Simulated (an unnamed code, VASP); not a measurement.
**Cross-check of SrLi2Al14Si16O55 between VASP and the unnamed code**

Aim: how closely do two programs agree when they are given the same cell, functional and k mesh? Of the first pair: The structure shown is frame 97 of the unnamed code's trajectory.

Program: the unnamed code. Level of theory: plane waves, with VASP 6.6.1 beside it; PBE. Results are calculated unless marked as measured.

**1. The starting structure**

The cell holds 88 atoms: 16 Si, 14 Al, 1 Sr, 2 Li and 55 O. Cell: a = 10.277 Å, b = 10.277 Å, c = 10.277 Å, α = 90.0°, β = 90.0°, γ = 90.0°. As first built, before any earlier steps moved the atoms or strained the cell (in the runner's words): 88 atoms (16 Si, 14 Al, 1 Sr, 2 Li, 55 O) placed at random at 2.58 g/cm^3, melted at 4000 K for 10 ps at fixed volume with the Morse and Coulomb pair potential with partial charges (Pedone, Malavasi, Menziani, Cormack and Segre, J. Phys. Chem. B 110, 11780 (2006)). Quenched from 4000 K to 300 K at 200 K/ps and fixed volume, held 10 ps at zero pressure.

**2. The unnamed code: dynamics, PBE**

The unnamed code runs on its default PAW (the set named soft_2) files.

One frame of this run of dynamics is then solved in both programs, so the motion causes no difference.

Contents of input.yaml:

```yaml
crystal:
  lattice:
    - [10.27707, 0.0, 0.0]
    - [0.0, 10.27707, 0.0]
    - [0.0, 0.0, 10.27707]
  atoms:
    - { symbol: Si, position: [0.749, 0.15469, 0.72705] }
    - { symbol: Si, position: [0.61855, 0.56651, 0.81149] }
    - { symbol: Si, position: [0.40579, 0.44139, 0.19413] }
    - { symbol: Si, position: [0.62275, 0.23231, 0.22102] }
    - { symbol: Si, position: [0.88728, 0.14135, 0.31216] }
    - { symbol: Si, position: [0.36899, 0.44864, 0.67878] }
    - { symbol: Si, position: [0.22851, 0.44161, 0.94215] }
    - { symbol: Si, position: [0.94134, 0.92684, 0.92859] }
    - { symbol: Si, position: [0.77149, 0.41145, 0.0048] }
    - { symbol: Si, position: [0.13546, 0.49003, 0.33363] }
    - { symbol: Si, position: [0.25848, 0.01908, 0.23595] }
    - { symbol: Si, position: [0.00524, 0.84674, 0.60995] }
    - { symbol: Si, position: [0.74148, 0.80771, 0.70843] }
    - { symbol: Si, position: [0.28, 0.15873, 0.96619] }
    - { symbol: Si, position: [0.82149, 0.87178, 0.20704] }
    - { symbol: Si, position: [0.61285, 0.54907, 0.38459] }
    - { symbol: Al, position: [0.07648, 0.79681, 0.32502] }
    - { symbol: Al, position: [0.05648, 0.12028, 0.74122] }
    - { symbol: Al, position: [0.50083, 0.7891, 0.53258] }
    - { symbol: Al, position: [0.15557, 0.7111, 0.83662] }
    - { symbol: Al, position: [0.12629, 0.20802, 0.45656] }
    - { symbol: Al, position: [0.00421, 0.22395, 0.03609] }
    - { symbol: Al, position: [0.57488, 0.03295, 0.55213] }
    - { symbol: Al, position: [0.55025, 0.28386, 0.52241] }
    - { symbol: Al, position: [0.55494, 0.94701, 0.27638] }
    - { symbol: Al, position: [0.88143, 0.58472, 0.21637] }
    - { symbol: Al, position: [0.21548, 0.6799, 0.53565] }
    - { symbol: Al, position: [0.57658, 0.09655, 0.98711] }
    - { symbol: Al, position: [0.32216, 0.1546, 0.67661] }
    - { symbol: Al, position: [0.48552, 0.82045, 0.85287] }
    - { symbol: Sr, position: [0.88856, 0.42154, 0.57638] }
    - { symbol: Li, position: [0.60258, 0.69887, 0.09536] }
    - { symbol: Li, position: [0.25174, 0.87129, 0.99062] }
    - { symbol: O, position: [0.7305, 0.63734, 0.7378] }
    - { symbol: O, position: [0.6826, 0.44935, 0.88756] }
    - { symbol: O, position: [0.12598, 0.64107, 0.39383] }
    - { symbol: O, position: [0.39664, 0.95926, 0.24702] }
    - { symbol: O, position: [0.16569, 0.1777, 0.61287] }
    - { symbol: O, position: [0.67282, 0.83285, 0.20561] }
    - { symbol: O, position: [0.02644, 0.5076, 0.22964] }
    - { symbol: O, position: [0.69135, 0.131, 0.86903] }
    - { symbol: O, position: [0.17049, 0.29442, 0.99219] }
    - { symbol: O, position: [0.89766, 0.1972, 0.72023] }
    - { symbol: O, position: [0.82434, 0.87732, 0.82643] }
    - { symbol: O, position: [0.1553, 0.89544, 0.22335] }
    - { symbol: O, position: [0.60302, 0.09119, 0.16814] }
    - { symbol: O, position: [0.44059, 0.05183, 0.64625] }
    - { symbol: O, position: [0.85424, 0.79972, 0.59758] }
    - { symbol: O, position: [0.84126, 0.99197, 0.30183] }
    - { symbol: O, position: [0.14228, 0.56546, 0.91511] }
    - { symbol: O, position: [0.2379, 0.11707, 0.82908] }
    - { symbol: O, position: [0.20918, 0.11747, 0.34158] }
    - { symbol: O, position: [0.79422, 0.54861, 0.08486] }
    - { symbol: O, position: [0.99156, 0.07983, 0.92002] }
    - { symbol: O, position: [0.25792, 0.07099, 0.08423] }
    - { symbol: O, position: [0.4001, 0.30939, 0.6227] }
    - { symbol: O, position: [0.53931, 0.15333, 0.43175] }
    - { symbol: O, position: [0.96728, 0.19365, 0.18753] }
    - { symbol: O, position: [0.86523, 0.90457, 0.06309] }
    - { symbol: O, position: [0.47706, 0.306, 0.21824] }
    - { symbol: O, position: [0.58856, 0.82296, 0.69194] }
    - { symbol: O, position: [0.5718, 0.90941, 0.44321] }
    - { symbol: O, position: [0.66157, 0.25537, 0.64652] }
    - { symbol: O, position: [0.68362, 0.32012, 0.10065] }
    - { symbol: O, position: [0.96797, 0.16744, 0.43646] }
    - { symbol: O, position: [0.03106, 0.96594, 0.69638] }
    - { symbol: O, position: [0.90756, 0.33979, 0.97582] }
    - { symbol: O, position: [0.50836, 0.95259, 0.94352] }
    - { symbol: O, position: [0.71708, 0.02889, 0.64034] }
    - { symbol: O, position: [0.58096, 0.41993, 0.45263] }
    - { symbol: O, position: [0.06714, 0.82617, 0.92752] }
    - { symbol: O, position: [0.2869, 0.40667, 0.80739] }
    - { symbol: O, position: [0.49368, 0.51798, 0.74148] }
    - { symbol: O, position: [0.33996, 0.7902, 0.53646] }
    - { symbol: O, position: [0.56669, 0.68261, 0.9106] }
    - { symbol: O, position: [0.57199, 0.65578, 0.48473] }
    - { symbol: O, position: [0.31849, 0.77184, 0.84474] }
    - { symbol: O, position: [0.34017, 0.46479, 0.05297] }
    - { symbol: O, position: [0.76997, 0.54909, 0.34328] }
    - { symbol: O, position: [0.42719, 0.1978, 0.97136] }
    - { symbol: O, position: [0.10652, 0.38606, 0.44018] }
    - { symbol: O, position: [0.09194, 0.72132, 0.66991] }
    - { symbol: O, position: [0.75225, 0.22678, 0.31498] }
    - { symbol: O, position: [0.28816, 0.54509, 0.59839] }
    - { symbol: O, position: [0.51237, 0.55256, 0.24948] }
    - { symbol: O, position: [0.27819, 0.45505, 0.284] }
    - { symbol: O, position: [0.06966, 0.86457, 0.47379] }
    - { symbol: O, position: [0.91657, 0.75176, 0.25469] }
kpoints:
  mp_grid: { grid: [1, 1, 1] }
hamiltonian:
  xc: pbe
scf:
  occupations: { method: fermi_dirac, width: 0.078 }
output:
  forces: true
md:
  timestep: 1.0
  n_steps: 291
  ensemble: nvt_nose_hoover
  temperature: 900
  initial_velocities: maxwell_boltzmann
  seed: 8204
```

Started as:

```
dft run input.yaml --threads 4 --pin off --max-ram 8192MiB --backend cpu --events-out ev --progress --plain --runs-dir out
```

Numbers of over 12 decimals in the logs are rounded to 6 here.

The program printed:

```text
Warning: md: disabling space-group detection — thermal motion breaks the input geometry's symmetry, so no spatial operation reduces the k-mesh or symmetrises the density; time reversal is kept, so that k and −k are solved as one point where they differ and the mesh holds both, and exact exchange and, on two spinor components, a DFT+U term hold to it where the run has them: on two components no moment then forms, and  [...]
Engine: dft, x86_64-unknown-linux-gnu
Pseudopotentials: kind: paw
Pseudopotential: Si, paw, valence charge 4, recommended cutoff 420 eV (normal), Si.paw
Pseudopotential: Al, paw, valence charge 3, recommended cutoff 420 eV (normal), Al.paw
Pseudopotential: Sr, paw, valence charge 10, recommended cutoff 420 eV (normal), Sr.paw
Pseudopotential: Li, paw, valence charge 3, recommended cutoff 420 eV (normal), Li.paw
Pseudopotential: O, paw, valence charge 6, recommended cutoff 420 eV (normal), O.paw
Functional definition: PBE
  parameter kappa = 0.804
  parameter beta = 0.066725
  exchange = pbe_x(kappa = kappa, mu = beta*pi^2/3)
  correlation = pbe_c(beta = beta)
Crystal: 88 atoms, lattice volume = 1085.445 Å³
Basis set: ecut = 420 eV, 21247 PW (Γ), exchange–correlation on 144×144×144 points (8 copies of the dense FFT grid, shifted against one another)
Bands: 314, of which v1, the nominal top of the filled ones, is band 226 counted from 1 (225 counted from 0)
Symmetry: 1 space group operations
k-points: 1
Non-local potential: Si, projectors of the file, l = 0: 2, l = 1: 2, l = 2: 2
Non-local potential: Al, projectors of the file, l = 0: 2, l = 1: 2, l = 2: 1
Non-local potential: Sr, projectors of the file, l = 0: 3, l = 1: 2, l = 2: 2
Non-local potential: Li, projectors of the file, l = 0: 3, l = 1: 2, l = 2: 1
Non-local potential: O, projectors of the file, l = 0: 2, l = 1: 2, l = 2: 1
PAW form: soft (Blöchl's): semilocal exchange-correlation on the pseudo side does not see the compensation charge
PAW one-centre angular grid: Si, 110 points (default); XC on 64 Gauss nodes
PAW one-centre angular grid: Al, 110 points (default); XC on 64 Gauss nodes
PAW one-centre angular grid: Sr, 110 points (default); XC on 64 Gauss nodes
PAW one-centre angular grid: Li, 110 points (default); XC on 64 Gauss nodes
PAW one-centre angular grid: O, 110 points (default); XC on 64 Gauss nodes
Initial density: superposition of atomic densities (neutral atoms: chi_scale 0, normalization atom), corrected by the library's trained network
Initial wavefunctions: pseudopotential atomic-orbital guess
Functional: x = pbe(κ = 0.804, μ = 0.219515), c = pbe(β = 0.066725)
SCF iter   1: F=—  HF=-52958.048362 eV  |F-HF|=—  |Δ(HF+E_count)|=         —  Δρ=2.29e-3  dr2=6.57e-2  ethr=1.77e-3  ⟨swp⟩=7.0  Hψ=1620  notcnv=0  defer=16
preconditioner: auto → Resta (q_TF=auto, 2.358 Å⁻¹)  ε∞=3.2  [insulator: Δε(μ)=3.710 eV  Ē_g=16.001 eV  σ=0.078 eV  W_gap=1.00  n_scr=250 (ndim 8)  ℏωp=23.8 eV  f_vac=0.100  D(μ)=0.00/eV (n_scr^D=0)  ε∞_Penn≈3.2]
SCF iter   2: F=—  HF=-52958.056370 eV  |F-HF|=—  |Δ(HF+E_count)|=   8.01e-3  Δρ=1.22e-3  dr2=1.52e-2  ethr=1.45e-5  ⟨swp⟩=2.0  Hψ=484  notcnv=0  defer=47
SCF iter   3: F=—  HF=-52958.059794 eV  |F-HF|=—  |Δ(HF+E_count)|=   3.42e-3  Δρ=5.01e-4  dr2=3.76e-3  ethr=3.37e-6  ⟨swp⟩=2.0  Hψ=398  notcnv=0  defer=47
SCF iter   4: F=—  HF=-52958.060112 eV  |F-HF|=—  |Δ(HF+E_count)|=   3.18e-4  Δρ=1.37e-4  dr2=2.50e-4  ethr=8.32e-7  ⟨swp⟩=2.0  Hψ=396  notcnv=0  defer=47
SCF iter   5: F=—  HF=-52958.060168 eV  |F-HF|=—  |Δ(HF+E_count)|=   5.66e-5  Δρ=7.04e-5  dr2=4.96e-5  ethr=5.54e-8  ⟨swp⟩=2.0  Hψ=407  notcnv=0  defer=47
SCF iter   6: F=—  HF=-52958.061897 eV  |F-HF|=—  |Δ(HF+E_count)|=   1.73e-3  Δρ=3.26e-5  dr2=9.76e-6  ethr=1.10e-8  ⟨swp⟩=2.0  Hψ=458  notcnv=0  defer=47
SCF iter   7: F=—  HF=-52958.061898 eV  |F-HF|=—  |Δ(HF+E_count)|=   1.02e-6  Δρ=8.44e-6  dr2=9.16e-7  ethr=2.16e-9  ⟨swp⟩=2.0  Hψ=417  notcnv=0  defer=47
SCF iter   8: F=—  HF=-52958.061899 eV  |F-HF|=—  |Δ(HF+E_count)|=   9.78e-7  Δρ=5.92e-6  dr2=3.07e-7  ethr=2.03e-10  ⟨swp⟩=2.0  Hψ=456  notcnv=0  defer=47
SCF iter   9: F=-52958.061899 eV  HF=-52958.061899 eV  |F-HF|=1.48e-8  |Δ(HF+E_count)|=   9.45e-9  Δρ=1.40e-6  dr2=2.24e-8  ethr=1.95e-11  ⟨swp⟩=2.0  Hψ=998  notcnv=0
SCF 1 converged in 9 iterations: F = -52958.061899 eV  dr2 = 2.24e-8
  greatest PAW one-centre occupation: 1.000 electrons in one spin orbital (limit 2), on the Li atom at site 32 (counted from 0), in its partial waves of l = 0
[...]
md step   285: t =   285.00 fs  T =   840.9 K  F+E_penalty+E_count = -52954.43850880 eV  E_kin = 9.456346 eV  conserved = -52947.93158214 eV  (4 SCF iters)
[...]
md step   286: t =   286.00 fs  T =   854.4 K  F+E_penalty+E_count = -52954.58647095 eV  E_kin = 9.608764 eV  conserved = -52947.93219697 eV  (3 SCF iters)
[...]
md step   287: t =   287.00 fs  T =   868.7 K  F+E_penalty+E_count = -52954.74198761 eV  E_kin = 9.769149 eV  conserved = -52947.93258868 eV  (4 SCF iters)
[...]
md step   288: t =   288.00 fs  T =   883.3 K  F+E_penalty+E_count = -52954.90021238 eV  E_kin = 9.932748 eV  conserved = -52947.93263906 eV  (4 SCF iters)
[...]
md step   289: t =   289.00 fs  T =   898.1 K  F+E_penalty+E_count = -52955.06131850 eV  E_kin = 10.099706 eV  conserved = -52947.93234860 eV  (3 SCF iters)
md step   290: t =   290.00 fs  T =   913.7 K  F+E_penalty+E_count = -52955.23039909 eV  E_kin = 10.274929 eV  conserved = -52947.93187512 eV  (8 SCF iters)
[...]
md step   291: t =   291.00 fs  T =   930.7 K  F+E_penalty+E_count = -52955.41508248 eV  E_kin = 10.465744 eV  conserved = -52947.93149260 eV  (8 SCF iters)
SCF converged after 8 iterations
Free energy (F): -52955.415082 eV
Harris-Foulkes:  -52955.415082 eV  (|F-HF|=5.23e-9)
Internal energy: -52955.415082 eV  (E = F + TS)
E sigma→0 (E₀):  -52955.415082 eV
Fermi energy:    5.853903 eV
--- Per-component energies (eV) ---
  E_band       = -1671.302795
  E_kinetic    = 11168.665997
  E_local      = -27877.601600  (includes V_loc(G=0)·N_el)
  E_nonlocal   = 3300.051589
  E_hartree    = 10250.949492
  E_xc         = -5744.342537
  E_vxc        = -6590.418637  (∫ρ·V_xc dr)
  E_paw        = -26224.364408  (= ΣΔE_a)
  E_vpaw       = -2174.048874  (= ΣTr[D̂ρ^β])
  E_aug_tail   = 0.139421  (compensation charges beyond the density's cutoff)
  E_ewald      = -17828.913036
  E_smearing   = -0.000000  (= −TS)
  E_closure    = 0.000000  (closes the sum)
  Σ components = -52955.415082   (vs F -52955.415082, Δ=0.00e0)
--- Forces (eV/Å), atoms counted from 1 ---
  atom   1  Si     1.19139262     0.89956155    -1.39283506
  atom   2  Si    -0.38701539     1.05793625     2.53017214
  atom   3  Si    -2.05438106    -1.08744189     0.51407569
  atom   4  Si     2.32639330    -0.61260754     1.37002674
  atom   5  Si     1.34111099     3.77871230    -0.02702100
  atom   6  Si    -0.50470222    -1.09507642     1.18678157
  atom   7  Si    -0.35146159     0.93324153     0.98949190
  atom   8  Si     0.14492044     4.45437559    -0.03827226
  atom   9  Si    -6.51530633     1.02731139     0.01734634
  atom  10  Si     0.21848340    -1.96921829    -1.11611794
  atom  11  Si     1.34144028     0.55643183    -0.53733145
  atom  12  Si    -2.60088679     0.14691755     2.97654638
  atom  13  Si    -0.95330302    -1.35856811    -3.77788877
  atom  14  Si    -0.45613607    -0.69499819    -0.27117267
  atom  15  Si     1.72652732     1.16355528    -0.51825422
  atom  16  Si     1.45424957    -2.46303163    -1.77416742
  atom  17  Al    -0.21705554    -0.92571879    -2.37586054
  atom  18  Al     1.46393116    -1.74667266    -2.52110002
  atom  19  Al    -1.77370342     0.54187602     1.32596244
  atom  20  Al    -1.86815115    -1.81259634    -0.93996795
  atom  21  Al    -1.96412214     0.36008537     0.29153515
  atom  22  Al     1.48294790    -1.71763141     0.64636219
  atom  23  Al     0.09842468    -1.11062809     1.19653320
  atom  24  Al     0.07601001     0.76002158    -0.37959533
[...]
atom  81  O      0.37516343    -0.23623866    -0.04624723
  atom  82  O     -0.73306302     1.34089123     0.18283183
  atom  83  O     -0.67144019    -1.27606997     0.88992992
  atom  84  O      0.19916834    -0.48812316     0.00398091
  atom  85  O      0.53698986     1.28246007     0.27984831
  atom  86  O      1.52109222     0.17591643    -0.60139983
  atom  87  O      0.07551637     1.99704220     0.68507740
  atom  88  O     -1.33731208    -1.06225471     0.63793162
  max |Σ_I F_I| component: 1.24e-4 eV/Å
--- MD trajectory: 291 steps, t = 0.0 → 291.0 fs ---
  final state: T = 930.7 K   F+E_penalty+E_count = -52955.41508248 eV   E_kin = 10.465744 eV
  conserved energy: peak-to-peak 1.466e-2 eV (1.666e-4 eV/atom) over 291.0 fs
```

Elapsed: 11 min, on 4 threads of Intel Xeon 6975P-C (Granite Rapids), shared host; peak memory 1.5 GiB.

[end of part 1 of 3]

[Lines on the potential files, build, host, timing and source positions are cut from VASP's logs without a mark.]

[Logs are printed without paths, hosts, clocks, repeated set-up lines and the standing remarks that a program may print on its own settings, such as how far it seeks lower states.]

[Hosts, paths, dates, database ids (printed as entryN), source tags and the programs' standing remarks are cut or masked in the printed files.]

[VASP runs that did not converge can be left out without a line of their own.]
